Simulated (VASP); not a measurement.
**MnS: cell size against the level of theory**

Which functional gives the lattice of MnS as experiment finds it, and is a dearer one worth its cost? The levels: LDA, PBEsol, PBE, r2SCAN, PBE + D3(BJ), r2SCAN + rVV10, revPBE + D3(BJ) and PBE + D4. LASPH is on for some levels and off for others; the table marks which. The start is a cell from a database of measured crystal structures.

Program: VASP 6.6.1. Level of theory: LDA, spin-polarised from a ferromagnetic start (one magnetic atom a cell); plane waves and PAW (Mn_pv, S), in the first sound run; inputs show where later runs differ. Results are calculated unless marked as measured.

Experimental background.

“Single-Crystal and Powder Neutron Diffraction Study of FeXMn1-XS Solid Solutions” (2011, arxiv:1108.4537) reports for MnS, rock salt, by X-ray diffraction (single crystal, x = 0, 300 K): lattice constant a (cubic cell parameter) 5.224 Å.

Most raw output is cut from this account.

The database entry behind the starting cell differs from later determinations by our own check (an axis about 0.2 % short against later determinations), so it need not match the best structure at ambient conditions.

**1. The structure**

Before any relaxation, the start is as follows. The structure is cubic, space group Fm-3m (No. 225). The conventional cell has a = 5.209 Å, b = 5.209 Å, c = 5.209 Å, α = 90.00°, β = 90.00°, γ = 90.00°. Nearest to Mn lie 6 S at 2.60 Å. Nearest to S lie 6 Mn at 2.60 Å. Farther neighbours and most contacts between anions are not listed.

As a file:

```cif
data_structure
_symmetry_space_group_name_H-M 'P 1'
_symmetry_Int_Tables_number 1
_cell_length_a 3.6833
_cell_length_b 3.6833
_cell_length_c 3.6833
_cell_angle_alpha 60.000
_cell_angle_beta 60.000
_cell_angle_gamma 60.000
_cell_volume 35.33
loop_
_atom_site_label
_atom_site_type_symbol
_atom_site_fract_x
_atom_site_fract_y
_atom_site_fract_z
_atom_site_occupancy
Mn1 Mn 0.00000 0.00000 0.00000 1
S2 S 0.50000 0.50000 0.50000 1
```

**2. Relaxation with LDA**

Properties are meant for the cell that this level of theory prefers, so cell and atoms are relaxed first (ISIF = 3) until forces and stress are small; EDIFFG sets the threshold. LDA, the lowest rung, knows the local density alone.

File INCAR:

```
SYSTEM = MnS
PREC = Accurate
ENCUT = 520
EDIFF = 1E-06
NELM = 100
ISMEAR = -1
SIGMA = 0.05
LREAL = .FALSE.
ALGO = Normal
GGA = CA
NBANDS = 16
ISPIN = 2
MAGMOM = 4 0
LMAXMIX = 4
LORBIT = 11
LWAVE = .FALSE.
LCHARG = .FALSE.
KPAR = 2
IBRION = 2
NSW = 60
ISIF = 3
EDIFFG = -0.01
```

File POSCAR:

```
MnS
1.0
    0.0000000000      2.6045000000      2.6045000000
    2.6045000000      0.0000000000      2.6045000000
    2.6045000000      2.6045000000      0.0000000000
Mn S
1 1
Direct
    0.0000000000      0.0000000000      0.0000000000
    0.5000000000      0.5000000000      0.5000000000
```

File KPOINTS:

```
Automatic mesh
0
Gamma
7 7 7
0 0 0
```

The projector-augmented-wave data sets are Mn_pv and S (PBE family, release 64).

Started as:

```console
mpirun -np 2 vasp_std
```

The job ended after 69 s (2 MPI ranks of Intel Xeon Platinum 8259CL at 2.50GHz (Skylake/Cascade Lake), shared host; peak memory 0.31 GiB).

The cell holds one magnetic atom, so no antiferromagnetic order fits into it. Experiment finds antiferromagnetic order in this phase (below 150 K, arxiv:1108.4537), so this ferromagnetic run describes another state. The k-mesh is coarse for a metal. The PAW data sets were made with PBE, though LDA sets exist; this is a small mismatch. After so large a change of volume the plane waves of the start cell no longer fit, so the final stress carries a basis-set error. The run keeps the 48 symmetry operations of its start, so it cannot find a distortion of lower symmetry.

Step by step:

| step | energy less that of the first step (eV) | largest force (eV/Å) | pressure (GPa) | volume (Å³) |
| --- | --- | --- | --- | --- |
| 1 | 0.0000 | 0.0000 | -11.80 | 35.33 |
| 2 | -0.3425 | 0.0000 | -6.09 | 29.09 |
| 3 | -0.1885 | 0.0000 | 19.32 | 23.53 |
| 4 | -0.3847 | 0.0000 | -0.87 | 27.45 |
| 5 | -0.3853 | 0.0000 | 0.06 | 27.22 |

```csv
"conventional cell, symmetrised",before,after,change
a (Å),5.209,4.775,-8.3 %
b (Å),5.209,4.775,-8.3 %
c (Å),5.209,4.775,-8.3 %
volume (Å³/atom),17.67,13.61,-23.0 %
```

Final coordinates:

```xyz
2
Lattice="0.0000 2.3874 2.3874 2.3874 0.0000 2.3874 2.3874 2.3874 0.0000" Properties=species:S:1:pos:R:3 pbc="T T T"
Mn    0.0000    0.0000    0.0000
S     2.3874    2.3874    2.3874
```

Numbers from this step:

```
electrons                                         : 19
bands                                             : 16
irreducible k-points                              : 20
symmetry operations                               : 48
free energy (TOTEN)                               : -15.40 eV
energy at zero smearing                           : -15.40 eV
Fermi energy                                      : 9.340 eV
pressure                                          : 0.05929 GPa
moment of the cell, from the last line of the log : 3.370 μB
metallic                                          : yes
SCF cycles over all ionic steps                   : 70
```

Spin moment in the PAW sphere by atom:

```
atom  spin moment in the PAW sphere (μB)
 Mn1                                3.14
  S2                                0.04
```

It ends with forces that vanish by symmetry and a pressure of 0.06 GPa. The volume lies -23.0 % from that of the database's start, which holds the thermal and zero-point expansion of its experiment. That is far more than a functional's usual error. The conventional cell has a = 4.775 Å. The largest moment is 3.14 μB.

**3. Relaxation with PBEsol**

This step: PBEsol, spin-polarised from a ferromagnetic start (one magnetic atom a cell); plane waves and PAW (Mn_pv, S) (VASP 6.6.1).

PBEsol restores the gradient expansion of exchange and is tuned for the cells of solids.

Edit INCAR of step 2 so:

```diff
@@ -9,3 +9,3 @@
 ALGO = Normal
-GGA = CA
+GGA = PS
 NBANDS = 16
```

POSCAR is that of step 2.

KPOINTS is that of step 2.

Started as:

```console
mpirun -np 2 vasp_std
```

Elapsed: 70 s, on 2 MPI ranks; peak memory 0.34 GiB.

LASPH is off, so gradient terms of the non-spherical density inside the spheres are left out; for open d or f shells this can shift gaps and moments. The PAW data sets were made with PBE, which is usual practice but a small mismatch for other functionals.

Step by step:

```csv
step,energy less that of the first step (eV),largest force (eV/Å),pressure (GPa),volume (Å³)
1,0.0000,0.0000,-7.45,35.33
2,-0.1104,0.0000,-1.30,31.30
3,-0.1148,0.0000,-0.45,30.52
4,-0.0993,0.0000,3.76,29.01
5,-0.1151,0.0000,-0.10,30.35
```

```
conventional cell, symmetrised  before  after   change
                         a (Å)   5.209  4.952   -4.9 %
                         b (Å)   5.209  4.952   -4.9 %
                         c (Å)   5.209  4.952   -4.9 %
              volume (Å³/atom)   17.67  15.18  -14.1 %
```

The relaxed structure:

```xyz
2
Lattice="0.0000 2.4758 2.4758 2.4758 0.0000 2.4758 2.4758 2.4758 0.0000" Properties=species:S:1:pos:R:3 pbc="T T T"
Mn    0.0000    0.0000    0.0000
S     2.4758    2.4758    2.4758
```

Numbers from this step:

- free energy (TOTEN): -14.98 eV
- energy at zero smearing: -14.98 eV
- Fermi energy: 8.296 eV
- pressure: -0.09567 GPa
- moment of the cell, from the last line of the log: 4.157 μB
- SCF cycles over all ionic steps: 55

Spin moment in the PAW sphere by atom:

```csv
atom,spin moment in the PAW sphere (μB)
Mn1,3.83
S2,0.06
```

It ends at 15.18 Å³/atom, -14.1 % from the start, with -0.10 GPa left. The conventional cell has a = 4.952 Å. The largest moment is 3.83 μB. That is far more than a functional's usual error.

**4. Relaxation with PBE**

This step: PBE, spin-polarised from a ferromagnetic start (one magnetic atom a cell); plane waves and PAW (Mn_pv, S) (VASP 6.6.1).

PBE, the usual starting point, adds the gradient of the density.

Edit INCAR of step 3 so:

```diff
@@ -9,3 +9,3 @@
 ALGO = Normal
-GGA = PS
+GGA = PE
 NBANDS = 16
```

POSCAR is that of step 3.

KPOINTS is that of step 3.

Started as:

```console
mpirun -np 2 vasp_std
```

Wall time 36 s (2 MPI ranks); peak memory 0.33 GiB.

Step by step:

| step | energy less that of the first step (eV) | largest force (eV/Å) | pressure (GPa) | volume (Å³) |
| --- | --- | --- | --- | --- |
| 1 | 0.0000 | 0.0000 | -3.21 | 35.33 |
| 2 | -0.0193 | 0.0000 | -0.11 | 33.56 |
| 3 | -0.0193 | 0.0000 | -0.01 | 33.50 |

```csv
"conventional cell, symmetrised",before,after,change
a (Å),5.209,5.117,-1.8 %
b (Å),5.209,5.117,-1.8 %
c (Å),5.209,5.117,-1.8 %
volume (Å³/atom),17.67,16.75,-5.2 %
```

The relaxed structure:

```
Mn S
1.0
     0.00000    2.55873    2.55873
     2.55873    0.00000    2.55873
     2.55873    2.55873    0.00000
Mn S
1 1
Direct
  0.00000 0.00000 0.00000
  0.50000 0.50000 0.50000
```

It ends at 16.75 Å³/atom, -5.2 % from the start, with -0.01 GPa left. The conventional cell has a = 5.117 Å. Against its usual tendency, PBE gives a cell smaller than the listed one. The largest moment is 4.16 μB.

**5. Relaxation with r2SCAN**

This step: r2SCAN, spin-polarised from a ferromagnetic start (one magnetic atom a cell); plane waves and PAW (Mn_pv, S) (VASP 6.6.1).

r2SCAN adds the kinetic-energy density, costs more than a GGA and is run with LASPH.

Edit INCAR of step 4 so:

```diff
@@ -9,3 +9,4 @@
 ALGO = Normal
-GGA = PE
+METAGGA = R2SCAN
+LASPH = .TRUE.
 NBANDS = 16
```

POSCAR is that of step 4.

KPOINTS is that of step 4.

Started as:

```console
mpirun -np 2 vasp_std
```

Elapsed: 1.9 min, on 2 MPI ranks; peak memory 0.35 GiB; 3.7 min of CPU time.

Relaxation path:

| step | energy less that of the first step (eV) | largest force (eV/Å) | pressure (GPa) | volume (Å³) |
| --- | --- | --- | --- | --- |
| 1 | 0.0000 | 0.0000 | 0.26 | 35.33 |
| 2 | 0.0000 | 0.0000 | -0.08 | 35.48 |

| conventional cell, symmetrised | before | after | change |
| --- | --- | --- | --- |
| a (Å) | 5.209 | 5.216 | +0.1 % |
| b (Å) | 5.209 | 5.216 | +0.1 % |
| c (Å) | 5.209 | 5.216 | +0.1 % |
| volume (Å³/atom) | 17.67 | 17.74 | +0.4 % |

The relaxed structure:

```xyz
2
Lattice="0.0000 2.6082 2.6082 2.6082 0.0000 2.6082 2.6082 2.6082 0.0000" Properties=species:S:1:pos:R:3 pbc="T T T"
Mn    0.0000    0.0000    0.0000
S     2.6082    2.6082    2.6082
```

Spin moment in the PAW sphere by atom:

```csv
atom,spin moment in the PAW sphere (μB)
Mn1,4.49
S2,0.13
```

It ends at 17.74 Å³/atom, +0.4 % from the start, with -0.08 GPa left. The conventional cell has a = 5.216 Å. The largest moment is 4.49 μB.

**6. Relaxation with PBE + D3(BJ)**

This step: PBE with D3(BJ), spin-polarised from a ferromagnetic start (one magnetic atom a cell); plane waves and PAW (Mn_pv, S) (VASP 6.6.1).

A dispersion term adds the long-range attraction that semilocal functionals lack. D3 with Becke-Johnson damping keeps a finite attraction at short range.

Edit INCAR of step 5 so:

```diff
@@ -9,4 +9,4 @@
 ALGO = Normal
-METAGGA = R2SCAN
-LASPH = .TRUE.
+GGA = PE
+IVDW = 12
 NBANDS = 16
```

POSCAR is that of step 5.

KPOINTS is that of step 5.

Started as:

```console
mpirun -np 2 vasp_std
```

The job ended after 69 s (2 MPI ranks; peak memory 0.36 GiB).

It ends at 15.83 Å³/atom, -10.4 % from the start, with -0.03 GPa left. The conventional cell has a = 5.022 Å. The largest moment is 4.03 μB. Against plain PBE, the dispersion term moves a by -1.9 %.

**7. Relaxation with r2SCAN + rVV10**

This step: r2SCAN with rVV10, spin-polarised from a ferromagnetic start (one magnetic atom a cell); plane waves and PAW (Mn_pv, S) (VASP 6.6.1).

LUSE_VDW switches on a nonlocal correlation term for dispersion.

Edit INCAR of step 6 so:

```diff
@@ -9,4 +9,8 @@
 ALGO = Normal
-GGA = PE
-IVDW = 12
+METAGGA = R2SCAN
+LUSE_VDW = .TRUE.
+IVDW_NL = 2
+BPARAM = 11.95
+CPARAM = 0.0093
+LASPH = .TRUE.
 NBANDS = 16
```

POSCAR is that of step 6.

KPOINTS is that of step 6.

Started as:

```console
mpirun -np 2 vasp_std
```

The job ended after 4.5 min (2 MPI ranks; peak memory 0.55 GiB).

It ends at 17.51 Å³/atom, -0.9 % from the start, with 0.08 GPa left. The conventional cell has a = 5.193 Å. The largest moment is 4.48 μB. Against plain r2SCAN, the dispersion term moves a by -0.4 %.

**8. Relaxation with revPBE + D3(BJ)**

This step: revPBE with D3(BJ), spin-polarised from a ferromagnetic start (one magnetic atom a cell); plane waves and PAW (Mn_pv, S) (VASP 6.6.1).

revPBE by itself binds more weakly than PBE and expands cells; dispersion terms fitted to it are the larger for that.

Edit INCAR of step 7 so:

```diff
@@ -9,8 +9,4 @@
 ALGO = Normal
-METAGGA = R2SCAN
-LUSE_VDW = .TRUE.
-IVDW_NL = 2
-BPARAM = 11.95
-CPARAM = 0.0093
-LASPH = .TRUE.
+GGA = RE
+IVDW = 12
 NBANDS = 16
```

POSCAR is that of step 7.

KPOINTS is that of step 7.

Started as:

```console
mpirun -np 2 vasp_std
```

The job ended after 1.8 min (2 MPI ranks; peak memory 0.37 GiB).

Spin moment in the PAW sphere by atom:

| atom | spin moment in the PAW sphere (μB) |
| --- | --- |
| Mn1 | 4.08 |
| S2 | 0.09 |

It ends at 15.83 Å³/atom, -10.4 % from the start, with 0.00 GPa left. The conventional cell has a = 5.022 Å. The largest moment is 4.08 μB.

**9. Relaxation with PBE + D4**

This step: PBE with D4, spin-polarised from a ferromagnetic start (one magnetic atom a cell); plane waves and PAW (Mn_pv, S) (VASP 6.6.1).

D4 lets the coefficients depend on atomic charges too.

Edit INCAR of step 8 so:

```diff
@@ -9,4 +9,4 @@
 ALGO = Normal
-GGA = RE
-IVDW = 12
+GGA = PE
+IVDW = 13
 NBANDS = 16
```

POSCAR is that of step 8.

KPOINTS is that of step 8.

Started as:

```console
mpirun -np 2 vasp_std
```

Run time: 42 s. Hardware: 2 MPI ranks; peak memory 0.34 GiB; 83 s of CPU time.

It ends at 15.68 Å³/atom, -11.3 % from the start, with -0.06 GPa left. The conventional cell has a = 5.006 Å. The largest moment is 4.00 μB. Against plain PBE, the dispersion term moves a by -2.2 %.

**10. The cells as a table**

This step: relaxed cells at several levels; plane waves and PAW (VASP 6.6.1).

No new run; the numbers come from the runs before.

Lengths are those of the conventional cell; cost is the wall time of each run, as given at its step, times its ranks, without the set-up around it; LASPH differs between rows, which moves results and costs too. Results by level, by row:

```csv
level,volume (Å³/atom),change from the start (%),a (Å),largest site moment (μB),cost (core minutes),LASPH
LDA,13.61,-23,4.775,3.142,2.3,off
PBEsol,15.18,-14.1,4.952,3.829,2.33,off
PBE,16.75,-5.2,5.117,4.157,1.2,off
r2SCAN,17.74,0.4,5.216,4.492,3.73,on
PBE + D3(BJ),15.83,-10.4,5.022,4.026,2.3,off
r2SCAN + rVV10,17.51,-0.9,5.193,4.483,9.04,on
revPBE + D3(BJ),15.83,-10.4,5.022,4.078,3.6,off
PBE + D4,15.68,-11.3,5.006,3.998,1.4,off
```

**11. Results**

```yaml
volume_lda: 13.61 Å³/atom
volume_pbesol: 15.18 Å³/atom
volume_pbe: 16.75 Å³/atom
volume_r2scan: 17.74 Å³/atom
volume_pbe_d3_bj: 15.83 Å³/atom
volume_r2scan_rvv10: 17.51 Å³/atom
volume_revpbe_d3_bj: 15.83 Å³/atom
volume_pbe_d4: 15.68 Å³/atom
```

For MnS the levels give volumes between 13.61 Å³/atom (LDA) and 17.74 Å³/atom (r2SCAN), a spread of 30.4 %, while the cost of the finished runs spans a factor of 7.5. Within 1 % of experiment on every length: r2SCAN and r2SCAN + rVV10. The nearest is r2SCAN. Thermal and zero-point expansion, often some tenths of a per cent in length, bear on this order: with the measured lengths lowered by an assumed 0.4 % the nearest becomes r2SCAN + rVV10. The costs hold the number of ionic steps as well as the price of the functional. The closing table has room for seven levels; PBE + D4 stands in the table of levels alone. Adding D3(BJ) to PBE changes the volume by -5.5 % (a by -1.9 %). Adding rVV10 to r2SCAN changes the volume by -1.3 % (a by -0.4 %). Adding D4 to PBE changes the volume by -6.4 % (a by -2.2 %). Within 0.02 Å all end in space group Fm-3m; the runs can't lower the symmetry of the start. The k-sampling is coarse for a metal, so the Fermi level, moments, pressures and the shape of the cell carry errors. Only the typed magnetic starts were tried, so the magnetic ground state may differ and with it the other results. Only ferromagnetic starts were used, while the crystal orders antiferromagnetically, so what depends on the order belongs to another state. LASPH is on for some levels and off for others, so differences between them are not the functional's alone. The largest site moment differs between levels, from 3.14 μB (LDA) to 4.49 μB (r2SCAN); larger moments and larger volumes go together in magnets, so the two can't be judged apart. Each is a single relaxation on the plane waves of the start cell, so larger changes of volume carry a basis-set error that was not tested here.

Calculation against experiment:

```
              quantity  measured             LDA          PBEsol             PBE          r2SCAN    PBE + D3(BJ)  r2SCAN + rVV10  revPBE + D3(BJ)
lattice constant a (Å)     5.224  4.775 (-8.6 %)  4.952 (-5.2 %)  5.117 (-2.0 %)  5.216 (-0.1 %)  5.022 (-3.9 %)  5.193 (-0.6 %)   5.022 (-3.9 %)
```

Measured values from arxiv:1108.4537 (2011).

**Verdict.** For the lattice constant a, of the levels listed nearest comes r2SCAN (-0.1 %) and farthest LDA (-8.6 %). The runs are ferromagnetic and the sample is antiferromagnetic, so the match is not graded. For lattice constants the calculation has a static lattice, without zero-point motion or thermal expansion (measured at up to 300 K).

[Lines on the potential files, build, host, timing and source positions are cut from VASP's logs without a mark.]

[Logs are printed without paths, hosts, clocks, repeated set-up lines and the standing remarks that a program may print on its own settings, such as how far it seeks lower states.]

[Hosts, paths, dates, database ids (printed as entryN), source tags and the programs' standing remarks are cut or masked in the printed files.]

[A measured line is paired with the nearest computed mode of its activity, which favours agreement.]

[In band tables of VASP the shares of atoms and orbitals are scaled to a sum of 1 inside the atoms' spheres.]
